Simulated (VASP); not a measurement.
# Ca3GeN (Pm-3m) in VASP: notebook

Ca3GeN is run at these levels: r2SCAN; tasks: single point, relaxation of volume and atoms at fixed shape.

All numbers are computed with VASP 6.6.1; they aren't measurements. Logs are shortened: lines on timing, memory, paths and dates and some standing lists are left out, and cuts for length are marked.

## 1. The cell of the first run

Symmetry: Pm-3m, No. 221, cubic system. The conventional cell has a = 4.793 Å, b = 4.793 Å, c = 4.793 Å, α = 90.00°, β = 90.00°, γ = 90.00°. Ca (site symmetry 4/mmm) has 2 N at 2.40 Å within 3.2 Å. Within 4.5 Å of Ge (site symmetry m-3m) lie 12 Ca at 3.39 Å and 8 N at 4.15 Å. N (site symmetry m-3m) has 6 Ca at 2.40 Å within 3.2 Å.

## 2. Single point, r2SCAN

Contents of POSCAR:

```
Ca3GeN
1.0
    4.7933841269      0.0000000000      0.0000000000
    0.0000000000      4.7933841269      0.0000000000
    0.0000000000      0.0000000000      4.7933841269
Ca Ge N
3 1 1
Direct
    0.0000000000      0.5000000000      0.5000000000
    0.5000000000      0.0000000000      0.5000000000
    0.5000000000      0.5000000000      0.0000000000
    0.0000000000      0.0000000000      0.0000000000
    0.5000000000      0.5000000000      0.5000000000
```

Contents of INCAR.step1:

```
SYSTEM = Ca3GeN
ALGO     = Normal         ! electronic algorithm
EDIFF    = 1E-4           ! SCF threshold, eV
ENCUT    = 520            ! plane-wave cutoff, eV
GGA      = PE             ! functional
ISMEAR   = -1             ! smearing method
LASPH    = .True.         ! aspherical terms in the spheres
LCHARG   = .False.        ! write CHGCAR
LREAL    = .False.        ! projectors in reciprocal space
LWAVE    = .True.         ! write WAVECAR
NBANDS   = 32             ! bands
NELM     = 100            ! most SCF steps
PREC     = Accurate       ! precision mode
SIGMA    = 0.02           ! smearing width, eV
```

Contents of INCAR.step2:

```
SYSTEM = Ca3GeN
ALGO     = Normal         ! electronic algorithm
EDIFF    = 1E-7           ! SCF threshold, eV
ENCUT    = 520            ! plane-wave cutoff, eV
ISIF     = 2              ! what is computed and relaxed
ISMEAR   = -1             ! smearing method
ISTART   = 1            
LASPH    = .True.         ! aspherical terms in the spheres
LCHARG   = .True.         ! write CHGCAR
LELF     = .True.         ! ELF
LMIXTAU  = .True.       
LREAL    = .False.        ! projectors in reciprocal space
LVHAR    = .True.       
LWAVE    = .False.        ! write WAVECAR
METAGGA  = R2SCAN         ! meta-GGA
NBANDS   = 32             ! bands
NELM     = 100            ! most SCF steps
PREC     = Accurate       ! precision mode
SIGMA    = 0.02           ! smearing width, eV
```

Contents of KPOINTS:

```
k-points
0
Gamma
  5 5 5
  0 0 0
```

Potentials or basis: VASP PAW PBE potentials, release 64 (Ca_sv, Ge_d, N).

Run with:

```bash
$ cat potpaw_PBE.64/Ca_sv/POTCAR potpaw_PBE.64/Ge_d/POTCAR potpaw_PBE.64/N/POTCAR > POTCAR
$ cp INCAR.step1 INCAR
$ mpirun -np 1 vasp_std > vasp.out
$ cp INCAR.step2 INCAR
$ mpirun -np 1 vasp_std > vasp.out
```

OUTCAR:

```text
SYSTEM = Ca3GeN
   EDIFF = 1E-7
   ENCUT = 520
   ISIF = 2
   ISMEAR = -1
   ISTART = 1
   LASPH = .True.
   LREAL = .False.
   METAGGA = R2SCAN
   NELM = 100
   PREC = Accurate

 ion  position               nearest neighbor table
   1  0.000  0.500  0.500-   5 2.40   5 2.40
   2  0.500  0.000  0.500-   5 2.40   5 2.40
   3  0.500  0.500  0.000-   5 2.40   5 2.40
   4  0.000  0.000  0.000-
   5  0.500  0.500  0.500-   1 2.40   2 2.40   3 2.40   3 2.40   2 2.40   1 2.40

  LATTYP: Found a simple cubic cell.
 ALAT       =     4.7933841269

  Lattice vectors:

 A1 = (   4.7933841269,   0.0000000000,   0.0000000000)
 A2 = (   0.0000000000,   4.7933841269,   0.0000000000)
 A3 = (   0.0000000000,   0.0000000000,   4.7933841269)

Analysis of symmetry for initial positions (statically):
=====================================================================
 Subroutine PRICEL returns:
 Original cell was already a primitive cell.

 Routine SETGRP: Setting up the symmetry group for a
 simple cubic supercell.

 Subroutine GETGRP returns: Found 48 space group operations
 (whereof 48 operations were pure point group operations)
 out of a pool of 48 trial point group operations.

The static configuration has the point symmetry O_h .

Analysis of symmetry for dynamics (positions and initial velocities):
=====================================================================
 Subroutine PRICEL returns:
 Original cell was already a primitive cell.

 Routine SETGRP: Setting up the symmetry group for a
 simple cubic supercell.

 Subroutine GETGRP returns: Found 48 space group operations
 (whereof 48 operations were pure point group operations)
 out of a pool of 48 trial point group operations.

The dynamic configuration has the point symmetry O_h .

 Subroutine INISYM returns: Found 48 space group operations
 (whereof 48 operations are pure point group operations),
 and found     1 'primitive' translations

----------------------------------------------------------------------------------------

                                     Primitive cell

  volume of cell :     110.1353

  direct lattice vectors                    reciprocal lattice vectors
     4.793384127  0.000000000  0.000000000     0.208620877  0.000000000  0.000000000
     0.000000000  4.793384127  0.000000000     0.000000000  0.208620877  0.000000000
     0.000000000  0.000000000  4.793384127     0.000000000  0.000000000  0.208620877

  length of vectors
     4.793384127  4.793384127  4.793384127     0.208620877  0.208620877  0.208620877

  position of ions in fractional coordinates (direct lattice)
     0.000000000  0.500000000  0.500000000
     0.500000000  0.000000000  0.500000000
     0.500000000  0.500000000  0.000000000
     0.000000000  0.000000000  0.000000000
     0.500000000  0.500000000  0.500000000

  ion indices of the primitive-cell ions
   primitive index   ion index
                 1           1
                 2           2
                 3           3
                 4           4
                 5           5

----------------------------------------------------------------------------------------

 KPOINTS: k-points

Automatic generation of k-mesh.
 Grid dimensions read from file:
 generate k-points for:    5    5    5

 Generating k-lattice:

  Cartesian coordinates                     Fractional coordinates (reciprocal lattice)
     0.041724175  0.000000000  0.000000000     0.200000000  0.000000000  0.000000000
     0.000000000  0.041724175  0.000000000     0.000000000  0.200000000  0.000000000
     0.000000000  0.000000000  0.041724175     0.000000000  0.000000000  0.200000000

  Length of vectors
     0.041724175  0.041724175  0.041724175

  Shift w.r.t. Gamma in fractional coordinates (k-lattice)
     0.000000000  0.000000000  0.000000000

 Subroutine IBZKPT returns following result:
 ===========================================

 Found     10 irreducible k-points:

 Following reciprocal coordinates:
            Coordinates               Weight
  0.000000  0.000000  0.000000      1.000000
  0.200000  0.000000  0.000000      6.000000
  0.400000  0.000000  0.000000      6.000000
  0.200000  0.200000  0.000000     12.000000
  0.400000  0.200000  0.000000     24.000000
  0.400000  0.400000  0.000000     12.000000
  0.200000  0.200000  0.200000      8.000000
  0.400000  0.200000  0.200000     24.000000
  0.400000  0.400000  0.200000     24.000000
  0.400000  0.400000  0.400000      8.000000
   k-points           NKPTS =     10   k-points in BZ     NKDIM =     10   number of bands    NBANDS=     32
   number of dos      NEDOS =    301   number of ions     NIONS =      5
   total plane-waves  NPLWV =  46656
   dimension x,y,z NGX =    36 NGY =   36 NGZ =   36
   dimension x,y,z NGXF=    72 NGYF=   72 NGZF=   72
   ions per type =               3   1   1
   NGX,Y,Z   is equivalent  to a cutoff of  12.49, 12.49, 12.49 a.u.
   NGXF,Y,Z  is equivalent  to a cutoff of  24.97, 24.97, 24.97 a.u.
 SYSTEM =  Ca3GeN
   PREC   = accura    normal or accurate (medium, high low for compatibility)
   ISTART =      1    job   : 0-new  1-cont  2-samecut
   ICHARG =      0    charge: 1-file 2-atom 10-const
   ISPIN  =      1    spin polarized calculation?
   LNONCOLLINEAR =      F non collinear calculations
   LSORBIT =      F    spin-orbit coupling
   LASPH  =      T    aspherical Exc in radial PAW
   ENCUT  =  520.0 eV  38.22 Ry    6.18 a.u.   8.91  8.91  8.91*2*pi/ulx,y,z
   NELM   =    100;   NELMIN=  2; NELMDL=  0     # of ELM steps
   EDIFF  = 0.1E-06   stopping-criterion for ELM
   LREAL  =      F    real-space projection
   EDIFFG = 0.1E-05   stopping-criterion for IOM
   NSW    =      0    number of steps for IOM
   IBRION =     -1    ionic relax: 0-MD 1-quasi-New 2-CG
   NFREE  =      0    steps in history (QN), initial steepest desc. (CG)
   ISIF   =      2    stress and relaxation
   ISYM   =      2    0-nonsym 1-usesym 2-fastsym
   POTIM  = 0.5000    time-step for ionic-motion
   TEBEG  =    0.0;   TEEND  =   0.0 temperature during run
   PSTRESS=    0.0 pullay stress
   NELECT =      49.0000    total number of electrons
   NUPDOWN=      -1.0000    fix difference up-down
   EMIN   =  10.00;   EMAX   =-10.00  energy-range for DOS
   EFERMI =   0.00;   METHOD = LEGACY
   ISMEAR =    -1;   SIGMA  =   0.02  broadening in eV -4-tet -1-fermi 0-gaus
   EFERMI_NEDOS =   21; number of points for ismear=-14 and -15
   IALGO  =     38    algorithm
   IMIX   =      4    mixing-type and parameters
     AMIX     =   0.40;   BMIX     =  1.00
     AMIX_MAG =   1.60;   BMIX_MAG =  1.00
  volume/ion in A,a.u.               =      22.03       148.65
  Fermi-wavevector in a.u.,A,eV,Ry     =   1.249773  2.361729 21.251397  1.561934
  Thomas-Fermi vector in A             =   2.383798
   LORBIT       =      0    0 simple, 1 ext, 2 COOP (PROOUT), +10 PAW based schemes
   METAGGA = R2SCAN    functional components
   LHFCALC =     F    Hartree Fock is set to
   AEXX    =    0.0000 exact exchange contribution
   IVDW    =     0    specifies the selected vdW correction
   LEPSILON=     F    determine dielectric tensor
   LRPA    =     F    only Hartree local field effects (RPA)
 non-spin polarized calculation
  energy-cutoff  :      520.00
  volume of cell :      110.14
 maximum number of plane-waves:      2986
 NGX is ok and might be reduce to    36
   NGX = 17   NGY = 17   NGZ = 17

 number of electron      48.9999965 magnetization

 Free energy of the ion-electron system (eV)
  ---------------------------------------------------
  ext. energy  EPLUGINS =         0.00000000
  ---------------------------------------------------
  free energy    TOTEN  =       -48.43731095 eV

  energy without entropy =      -48.42944654  energy(sigma->0) =      -48.43337874

 E-fermi :   3.0257     XC(G=0): -10.1357

 val. band max:        2.9246460976   @ k =   0.4000   0.4000   0.0000
 cond. band min:       3.0372474614   @ k =   0.2000   0.2000   0.0000
 fundamental gap:      0.1126013639
 Fermi energy:         3.0257396828

 k-point     1 :       0.0000    0.0000    0.0000
  band No.  band energies     occupation
      1     -38.4397      2.00000
      2     -38.3483      2.00000
      3     -38.3483      2.00000
      4     -20.7004      2.00000
      5     -20.7004      2.00000
      6     -20.7004      2.00000
[... 24 lines left out ...]
     31       6.0642      0.00000
     32       8.4885      0.00000

 k-point     2 :       0.2000    0.0000    0.0000
  band No.  band energies     occupation
      1     -38.4319      2.00000
      2     -38.3558      2.00000
      3     -38.3482      2.00000
      4     -20.7010      2.00000
      5     -20.7010      2.00000
      6     -20.7004      2.00000
[... 24 lines left out ...]
     31       7.2065      0.00000
     32       8.1792      0.00000

 k-point     3 :       0.4000    0.0000    0.0000
  band No.  band energies     occupation
      1     -38.4141      2.00000
      2     -38.3734      2.00000
      3     -38.3481      2.00000
      4     -20.7019      2.00000
      5     -20.7019      2.00000
      6     -20.7004      2.00000
[... 24 lines left out ...]
     31       7.7698      0.00000
     32       7.7698      0.00000

 k-point     4 :       0.2000    0.2000    0.0000
  band No.  band energies     occupation
      1     -38.4248      2.00000
      2     -38.3586      2.00000
      3     -38.3523      2.00000
      4     -20.7012      2.00000
      5     -20.7010      2.00000
      6     -20.7009      2.00000
[... 164 lines left out ...]
     31       7.5301      0.00000
     32       8.4685      0.00000

 k-point     9 :       0.4000    0.4000    0.2000
  band No.  band energies     occupation
      1     -38.3904      2.00000
      2     -38.3750      2.00000
      3     -38.3686      2.00000
      4     -20.7014      2.00000
      5     -20.7014      2.00000
      6     -20.7009      2.00000
[... 24 lines left out ...]
     31       7.8856      0.00000
     32       8.1944      0.00000

 k-point    10 :       0.4000    0.4000    0.4000
  band No.  band energies     occupation
      1     -38.3836      2.00000
      2     -38.3748      2.00000
      3     -38.3748      2.00000
      4     -20.7009      2.00000
      5     -20.7008      2.00000
      6     -20.7008      2.00000
[... 24 lines left out ...]
     31       7.8168      0.00000
     32       7.9037      0.00000

------------------------ aborting loop because EDIFF is reached ----------------------------------------

  FORCE on cell =-STRESS in cart. coord.  units (eV):
  Direction    XX          YY          ZZ          XY          YZ          ZX
  --------------------------------------------------------------------------------------
  -------------------------------------------------------------------------------------
  Total        0.2771714      0.2771714      0.2771714     -0.0000000     -0.0000000      0.0000000
  in kB        4.0321095      4.0321095      4.0321095     -0.0000000     -0.0000000      0.0000000
  external PRESSURE =       4.0321095 kB  Pullay stress =       0.0000000 kB

 VOLUME and BASIS-vectors are now :
 -----------------------------------------------------------------------------
  energy-cutoff  :      520.00
  volume of cell :      110.14
      direct lattice vectors                 reciprocal lattice vectors
     4.793384127  0.000000000  0.000000000     0.208620877  0.000000000  0.000000000
     0.000000000  4.793384127  0.000000000     0.000000000  0.208620877  0.000000000
     0.000000000  0.000000000  4.793384127     0.000000000  0.000000000  0.208620877

 POSITION                                       TOTAL-FORCE (eV/Angst)
 -----------------------------------------------------------------------------------
      0.00000      2.39669      2.39669         0.000000      0.000000      0.000000
      2.39669      0.00000      2.39669         0.000000      0.000000      0.000000
      2.39669      2.39669      0.00000         0.000000      0.000000      0.000000
      0.00000      0.00000      0.00000         0.000000      0.000000      0.000000
      2.39669      2.39669      2.39669         0.000000      0.000000      0.000000
 -----------------------------------------------------------------------------------
    total drift:                                0.000000      0.000000      0.000000

  FREE ENERGIE OF THE ION-ELECTRON SYSTEM (eV)
  ---------------------------------------------------
  free  energy   TOTEN  =       -48.4373109495 eV

  energy  without entropy=      -48.4294465363  energy(sigma->0) =      -48.43337874
```

It took 73 s on 1 thread of AMD EPYC 9R45 (Zen 5), shared host; peak memory 0.2 GiB.

What came out:

```yaml
Free_energy: -48.4373 eV
Pressure: 0.4 GPa
```

Caveat: the PAW data sets were made with another functional, which shifts forces and pressure a little.

## 3. Relaxation of volume and atoms at fixed shape, r2SCAN

This run uses another cell than the first one, of 21.53 Å³/atom, 0.978 times its volume.

Edit POSCAR of step 2 so:

```diff
@@ -2,5 +2,5 @@
 1.0
-    4.7933841269      0.0000000000      0.0000000000
-    0.0000000000      4.7933841269      0.0000000000
-    0.0000000000      0.0000000000      4.7933841269
+    4.7573000000      0.0000000000      0.0000000000
+    0.0000000000      4.7573000000      0.0000000000
+    0.0000000000      0.0000000000      4.7573000000
 Ca Ge N
```

Contents of INCAR.step1:

```
SYSTEM = Ca3GeN
PREC = Accurate ; ENCUT = 600
ISMEAR = -1 ; SIGMA = 0.02
LREAL = .FALSE. ; LASPH = .TRUE.
NELM = 80 ; GGA = PE
ALGO = Normal ; EDIFF = 1E-4
LWAVE = .TRUE. ; LCHARG = .FALSE.
```

Contents of INCAR.step2:

```
SYSTEM = Ca3GeN
PREC = Accurate ; ENCUT = 600
EDIFF = 1E-6 ; ISMEAR = -1
SIGMA = 0.02 ; LREAL = .FALSE.
LASPH = .TRUE. ; NELM = 80
ALGO = Normal ; ISIF = 8
LWAVE = .FALSE. ; LCHARG = .FALSE.
METAGGA = R2SCAN ; LMIXTAU = .TRUE.
IBRION = 2 ; NSW = 60
EDIFFG = -0.01 ; ISTART = 1
```

Contents of KPOINTS:

```
regular mesh
0
G
  5 5 5
  0 0 0
```

Potentials or basis: VASP PAW PBE potentials, release 64 (Ca_sv, Ge_d, N).

Run with:

```bash
$ cat potpaw_PBE.64/Ca_sv/POTCAR potpaw_PBE.64/Ge_d/POTCAR potpaw_PBE.64/N/POTCAR > POTCAR
$ cp INCAR.step1 INCAR
$ mpirun -np 1 vasp_std > vasp.out
$ cp INCAR.step2 INCAR
$ mpirun -np 1 vasp_std > vasp.out
```

It took 4 min on 1 thread of AMD EPYC 9R45 (Zen 5), shared host; peak memory 0.26 GiB.

The run converged. Its results:

- Free energy: -48.4411 eV
- Relaxed volume: 22.18 Å³/atom
- Relaxed cell: a = 4.805 Å, b = 4.805 Å, c = 4.805 Å, α = 90.00°, β = 90.00°, γ = 90.00°
- Space group after relaxing (to 0.05 Å): Pm-3m (No. 221)
- Energy gained by relaxing: 3.8 meV/atom
- Ionic steps: 3
- Pressure after relaxing: 0.0 GPa

Step by step:
```csv
step,energy change (eV),largest force (eV/Å),pressure (GPa),volume (Å³)
1,0.0000,0.0000,1.90,107.67
2,-0.0177,0.0000,-0.42,111.70
3,-0.0188,0.0000,-0.01,110.91
```

Final structure:
```xyz
5
Lattice="4.8046 0.0000 0.0000 0.0000 4.8046 0.0000 0.0000 0.0000 4.8046" Properties=species:S:1:pos:R:3 pbc="T T T"
Ca    0.0000    2.4023    2.4023
Ca    2.4023    0.0000    2.4023
Ca    2.4023    2.4023    0.0000
Ge    0.0000    0.0000    0.0000
N     2.4023    2.4023    2.4023
```

Levels at points of the mesh, in eV from the Fermi level:
```csv
k point,band 20,band 21,band 22,band 23,band 24,band 25,band 26,band 27,band 28,band 29
"(0.00, 0.00, 0.00)",-0.71,-0.71,-0.71,1.06,1.06,1.06,1.45,1.45,2.57,2.57
```

Caveat: the PAW data sets were made with another functional, which shifts forces and pressure a little.
